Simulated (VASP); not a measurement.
# YbRh (Pm-3m) in VASP: single point with PBEsol

Aim: the single point of YbRh with PBEsol.

Program: VASP 6.6.1. These are calculated values, not measurements. Logs are shortened: lines on timing, memory, paths and dates and some standing lists are left out, and cuts for length are marked.

**1. The cell of the first run**

Symmetry: Pm-3m, No. 221, cubic system. The conventional cell has a = 3.321 Å, b = 3.321 Å, c = 3.321 Å, α = 90.00°, β = 90.00°, γ = 90.00°. Yb (site symmetry m-3m) has 8 Rh at 2.88 Å and 6 Yb at 3.32 Å within 3.8 Å. Within 3.8 Å of Rh (site symmetry m-3m) lie 8 Yb at 2.88 Å and 6 Rh at 3.32 Å.

**2. Single point, PBEsol**

INCAR

```
ALGO     = Normal         # electronic algorithm
EDIFF    = 1E-6           # SCF threshold, eV
ENCUT    = 600            # plane-wave cutoff, eV
GGA      = PS             # functional
GGA_COMPAT= False        
ISIF     = 2              # what is computed and relaxed
ISMEAR   = 1              # smearing method
LASPH    = True           # aspherical terms in the spheres
LCHARG   = False          # write CHGCAR
LMAXMIX  = 6              # l up to which the mixer works
LREAL    = False          # projectors in reciprocal space
LWAVE    = False          # write WAVECAR
NBANDS   = 170            # bands
NELM     = 200            # most SCF steps
PREC     = Accurate       # precision mode
SIGMA    = 0.1            # smearing width, eV
```

KPOINTS

```
Automatic mesh
0
Gamma
  1 1 1
  0.5 0.5 0.5
```

POSCAR

```
YbRh
1.0
    6.6415080000      0.0000000000      0.0000000000
    0.0000000000      6.6415080000      0.0000000000
    0.0000000000      0.0000000000      6.6415080000
Yb Rh
8 8
Direct
    0.2500000000      0.2500000000      0.2500000000
    0.2500000000      0.2500000000      0.7500000000
    0.2500000000      0.7500000000      0.2500000000
    0.2500000000      0.7500000000      0.7500000000
    0.7500000000      0.2500000000      0.2500000000
    0.7500000000      0.2500000000      0.7500000000
    0.7500000000      0.7500000000      0.2500000000
    0.7500000000      0.7500000000      0.7500000000
    0.0000000000      0.0000000000      0.0000000000
    0.0000000000      0.0000000000      0.5000000000
    0.0000000000      0.5000000000      0.0000000000
    0.0000000000      0.5000000000      0.5000000000
    0.5000000000      0.0000000000      0.0000000000
    0.5000000000      0.0000000000      0.5000000000
    0.5000000000      0.5000000000      0.0000000000
    0.5000000000      0.5000000000      0.5000000000
```

Potentials or basis: VASP PAW PBE potentials, release 64 (Yb, Rh_pv).

The run is started by

```sh
$ cat potpaw_PBE.64/Yb/POTCAR potpaw_PBE.64/Rh_pv/POTCAR > POTCAR
$ mpirun -np 1 vasp_std > vasp.out
```

OUTCAR:

```text
EDIFF = 1E-6
   ENCUT = 600
   GGA = PS
   ISIF = 2
   ISMEAR = 1
   LASPH = True
   LREAL = False
   NELM = 200
   PREC = Accurate

 ion  position               nearest neighbor table
   1  0.250  0.250  0.250-   9 2.88  10 2.88  11 2.88  12 2.88  13 2.88  14 2.88  15 2.88  16 2.88
                             5 3.32   2 3.32   3 3.32   2 3.32   3 3.32   5 3.32
   2  0.250  0.250  0.750-   9 2.88  10 2.88  11 2.88  12 2.88  13 2.88  14 2.88  15 2.88  16 2.88
                             6 3.32   1 3.32   4 3.32   1 3.32   4 3.32   6 3.32
   3  0.250  0.750  0.250-   9 2.88  10 2.88  11 2.88  12 2.88  13 2.88  14 2.88  15 2.88  16 2.88
                             7 3.32   1 3.32   4 3.32   4 3.32   1 3.32   7 3.32
   4  0.250  0.750  0.750-   9 2.88  10 2.88  11 2.88  12 2.88  13 2.88  14 2.88  15 2.88  16 2.88
                             8 3.32   2 3.32   3 3.32   3 3.32   2 3.32   8 3.32
   5  0.750  0.250  0.250-   9 2.88  10 2.88  11 2.88  12 2.88  13 2.88  14 2.88  15 2.88  16 2.88
                             7 3.32   1 3.32   6 3.32   6 3.32   7 3.32   1 3.32
   6  0.750  0.250  0.750-   9 2.88  10 2.88  11 2.88  12 2.88  13 2.88  14 2.88  15 2.88  16 2.88
                             8 3.32   2 3.32   5 3.32   5 3.32   8 3.32   2 3.32
   7  0.750  0.750  0.250-   9 2.88  10 2.88  11 2.88  12 2.88  13 2.88  14 2.88  15 2.88  16 2.88
                             8 3.32   3 3.32   5 3.32   8 3.32   5 3.32   3 3.32
   8  0.750  0.750  0.750-   9 2.88  10 2.88  11 2.88  12 2.88  13 2.88  14 2.88  15 2.88  16 2.88
                             7 3.32   4 3.32   6 3.32   7 3.32   6 3.32   4 3.32
   9  0.000  0.000  0.000-   1 2.88   2 2.88   3 2.88   4 2.88   5 2.88   6 2.88   7 2.88   8 2.88
[... 21 lines left out ...]
 A1 = (   6.6415080000,   0.0000000000,   0.0000000000)
 A2 = (   0.0000000000,   6.6415080000,   0.0000000000)
 A3 = (   0.0000000000,   0.0000000000,   6.6415080000)

Analysis of symmetry for initial positions (statically):
=====================================================================
 Subroutine PRICEL returns following result:

  LATTYP: Found a simple cubic cell.
 ALAT       =     3.3207540000

  Lattice vectors:

 A1 = (   3.3207540000,   0.0000000000,   0.0000000000)
 A2 = (   0.0000000000,   3.3207540000,   0.0000000000)
 A3 = (   0.0000000000,   0.0000000000,   3.3207540000)

   8 primitive cells build up your supercell.

 Routine SETGRP: Setting up the symmetry group for a
 simple cubic supercell.

 Subroutine GETGRP returns: Found 48 space group operations
 (whereof 48 operations were pure point group operations)
 out of a pool of 48 trial point group operations.

The static configuration has the point symmetry O_h .

Analysis of symmetry for dynamics (positions and initial velocities):
[... 107 lines left out ...]
   PSTRESS=    0.0 pullay stress
   NELECT =     312.0000    total number of electrons
   NUPDOWN=      -1.0000    fix difference up-down
   EMIN   =  10.00;   EMAX   =-10.00  energy-range for DOS
   EFERMI =   0.00;   METHOD = LEGACY
   ISMEAR =     1;   SIGMA  =   0.10  broadening in eV -4-tet -1-fermi 0-gaus
   EFERMI_NEDOS =   21; number of points for ismear=-14 and -15
   IALGO  =     38    algorithm
   IMIX   =      4    mixing-type and parameters
     AMIX     =   0.40;   BMIX     =  1.00
     AMIX_MAG =   1.60;   BMIX_MAG =  1.00
  volume/ion in A,a.u.               =      18.31       123.56
  Fermi-wavevector in a.u.,A,eV,Ry     =   1.671833  3.159307 38.028650  2.795027
  Thomas-Fermi vector in A             =   2.757087
   LORBIT       =      0    0 simple, 1 ext, 2 COOP (PROOUT), +10 PAW based schemes
   GGA     = PS    functional components
   LHFCALC =     F    Hartree Fock is set to
   AEXX    =    0.0000 exact exchange contribution
   IVDW    =     0    specifies the selected vdW correction
   LEPSILON=     F    determine dielectric tensor
   LRPA    =     F    only Hartree local field effects (RPA)
 non-spin polarized calculation
 Methfessel and Paxton  Order N= 1 SIGMA  =   0.10
  energy-cutoff  :      600.00
  volume of cell :      292.95
 maximum number of plane-waves:      9808
 NGX is ok and might be reduce to    54
   NGX = 27   NGY = 27   NGZ = 27

 number of electron     311.9999912 magnetization

 Free energy of the ion-electron system (eV)
  ---------------------------------------------------
  ext. energy  EPLUGINS =         0.00000000
  ---------------------------------------------------
  free energy    TOTEN  =      -112.71948760 eV

  energy without entropy =     -112.52307062  energy(sigma->0) =     -112.65401527

 E-fermi :   4.3144     XC(G=0): -12.7873

 val. band max:        4.3082265611   @ k =   0.5000   0.5000   0.5000
 cond. band min:       8.8139322170   @ k =   0.5000   0.5000   0.5000
 fundamental gap:      4.5057056560
 Fermi energy:         4.3144407411

 k-point     1 :       0.5000    0.5000    0.5000
  band No.  band energies     occupation
      1     -46.1640      2.00000
      2     -46.1640      2.00000
      3     -46.1640      2.00000
      4     -46.1640      2.00000
      5     -46.1640      2.00000
      6     -46.1640      2.00000
[... 160 lines left out ...]
    167       8.8139      0.00000
    168       8.8139      0.00000
 [bands above 168 left out]

------------------------ aborting loop because EDIFF is reached ----------------------------------------

  FORCE on cell =-STRESS in cart. coord.  units (eV):
  Direction    XX          YY          ZZ          XY          YZ          ZX
  --------------------------------------------------------------------------------------
  -------------------------------------------------------------------------------------
  Total       -6.7587184     -6.7587184     -6.7587184      0.0000000      0.0000000     -0.0000000
  in kB      -36.9636487    -36.9636487    -36.9636487      0.0000000      0.0000000     -0.0000000
  external PRESSURE =     -36.9636487 kB  Pullay stress =       0.0000000 kB

 VOLUME and BASIS-vectors are now :
 -----------------------------------------------------------------------------
  energy-cutoff  :      600.00
  volume of cell :      292.95
      direct lattice vectors                 reciprocal lattice vectors
     6.641508000  0.000000000  0.000000000     0.150568214  0.000000000  0.000000000
     0.000000000  6.641508000  0.000000000     0.000000000  0.150568214  0.000000000
     0.000000000  0.000000000  6.641508000     0.000000000  0.000000000  0.150568214

 POSITION                                       TOTAL-FORCE (eV/Angst)
 -----------------------------------------------------------------------------------
      1.66038      1.66038      1.66038         0.000000      0.000000     -0.000000
      1.66038      1.66038      4.98113         0.000000      0.000000      0.000000
      1.66038      4.98113      1.66038        -0.000000     -0.000000     -0.000000
      1.66038      4.98113      4.98113         0.000000      0.000000     -0.000000
      4.98113      1.66038      1.66038         0.000000      0.000000      0.000000
      4.98113      1.66038      4.98113        -0.000000     -0.000000     -0.000000
[... 8 lines left out ...]
      3.32075      3.32075      0.00000        -0.000000     -0.000000      0.000000
      3.32075      3.32075      3.32075        -0.000000      0.000000      0.000000
 -----------------------------------------------------------------------------------
    total drift:                                0.000000      0.000000     -0.000000

  FREE ENERGIE OF THE ION-ELECTRON SYSTEM (eV)
  ---------------------------------------------------
  free  energy   TOTEN  =      -112.7194876022 eV

  energy  without entropy=     -112.5230706155  energy(sigma->0) =     -112.65401527
```

stdout:

```text
POSCAR found type information on POSCAR YbRh
 POSCAR found :  2 types and      16 ions
 scaLAPACK will be used
 -----------------------------------------------------------------------------
|                                                                             |
|                                                                             |
|     You enforced a specific xc type in the INCAR file but a different       |
|     I HOPE YOU KNOW WHAT YOU ARE DOING!                                     |
|                                                                             |
 -----------------------------------------------------------------------------

 LDA part: xc-table for (Slater+PW92), standard interpolation
 POSCAR, INCAR and KPOINTS ok, starting setup
 FFT: planning ... GRIDC
 FFT: planning ... GRID_SOFT
 FFT: planning ... GRID
 WAVECAR not read
 entering main loop
```

Run time: 19 min. Hardware: 1 thread of Intel Xeon 8259CL, shared host; peak memory 0.44 GiB.

What came out:

| Property | Result |
| --- | --- |
| Free energy | -112.7195 eV |
| Pressure | -3.7 GPa |
| Band gap on the k mesh | zero (filled and empty bands touch) |

Caveat: the k points lie up to 0.95 Å⁻¹ apart, too coarse for converged energies, forces and pressures; the PAW data sets were made with another functional, which shifts forces and pressure a little; spin-orbit coupling is left out, which moves the levels of the heavy elements. Spin polarisation is off, so any magnetic state and its effect on volume and gap are missing.

The gap in the log of VASP goes by the Fermi energy; the results here count the filled bands.